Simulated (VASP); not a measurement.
## LuPd: single point with PBEsol

LuPd:

```
Lu Pd
1.0
     3.41500    0.04269    0.04269
     0.04269    3.41500    0.04269
     0.04269    0.04269    3.41500
Lu Pd
1 1
Direct
  0.00000 0.00000 0.00000
  0.50000 0.50000 0.50000
```

```json
{"Program": "VASP 6.6.1", "Task": "single point", "Functional": "PBEsol", "Potentials or basis": "VASP PAW PBE potentials, release 64 (Lu, Pd)", "Cutoff": "520 eV", "k mesh": "10 × 10 × 10", "Occupations": "fermi-dirac, width 0.05 eV", "Spin": "no spin polarisation"}
```

The pressure is -1.8 GPa. The band gap on the k mesh is zero (an odd number of electrons rules out a gap without spin polarisation).

Stress tensor (GPa, compression positive):
```
-1.83 -0.84 -0.84
-0.84 -1.83 -0.84
-0.84 -0.84 -1.83
```

Levels at points of the mesh, in eV from the Fermi level:
```tsv
k point	band 15	band 16	band 17	band 18	band 19	band 20
(0.00, 0.00, 0.00)	-2.95	-2.95	-2.76	1.69	1.69	5.70
(0.50, 0.00, 0.00)	-3.00	-2.97	-2.56	-0.89	0.39	2.22
(0.50, 0.50, 0.00)	-3.56	-2.09	-0.80	0.70	1.02	2.11
(0.50, 0.50, 0.50)	-2.06	-2.06	-1.35	-1.14	-1.14	4.35
```

Wall time 58 s on 1 thread of AMD EPYC 9R45 96-Core Processor (Zen 5) (shared host), peak memory 0.23 GiB.

Caveat: the PAW data sets were made with another functional, which shifts forces and pressure a little; spin-orbit coupling is left out, which moves the levels of the heavy elements.
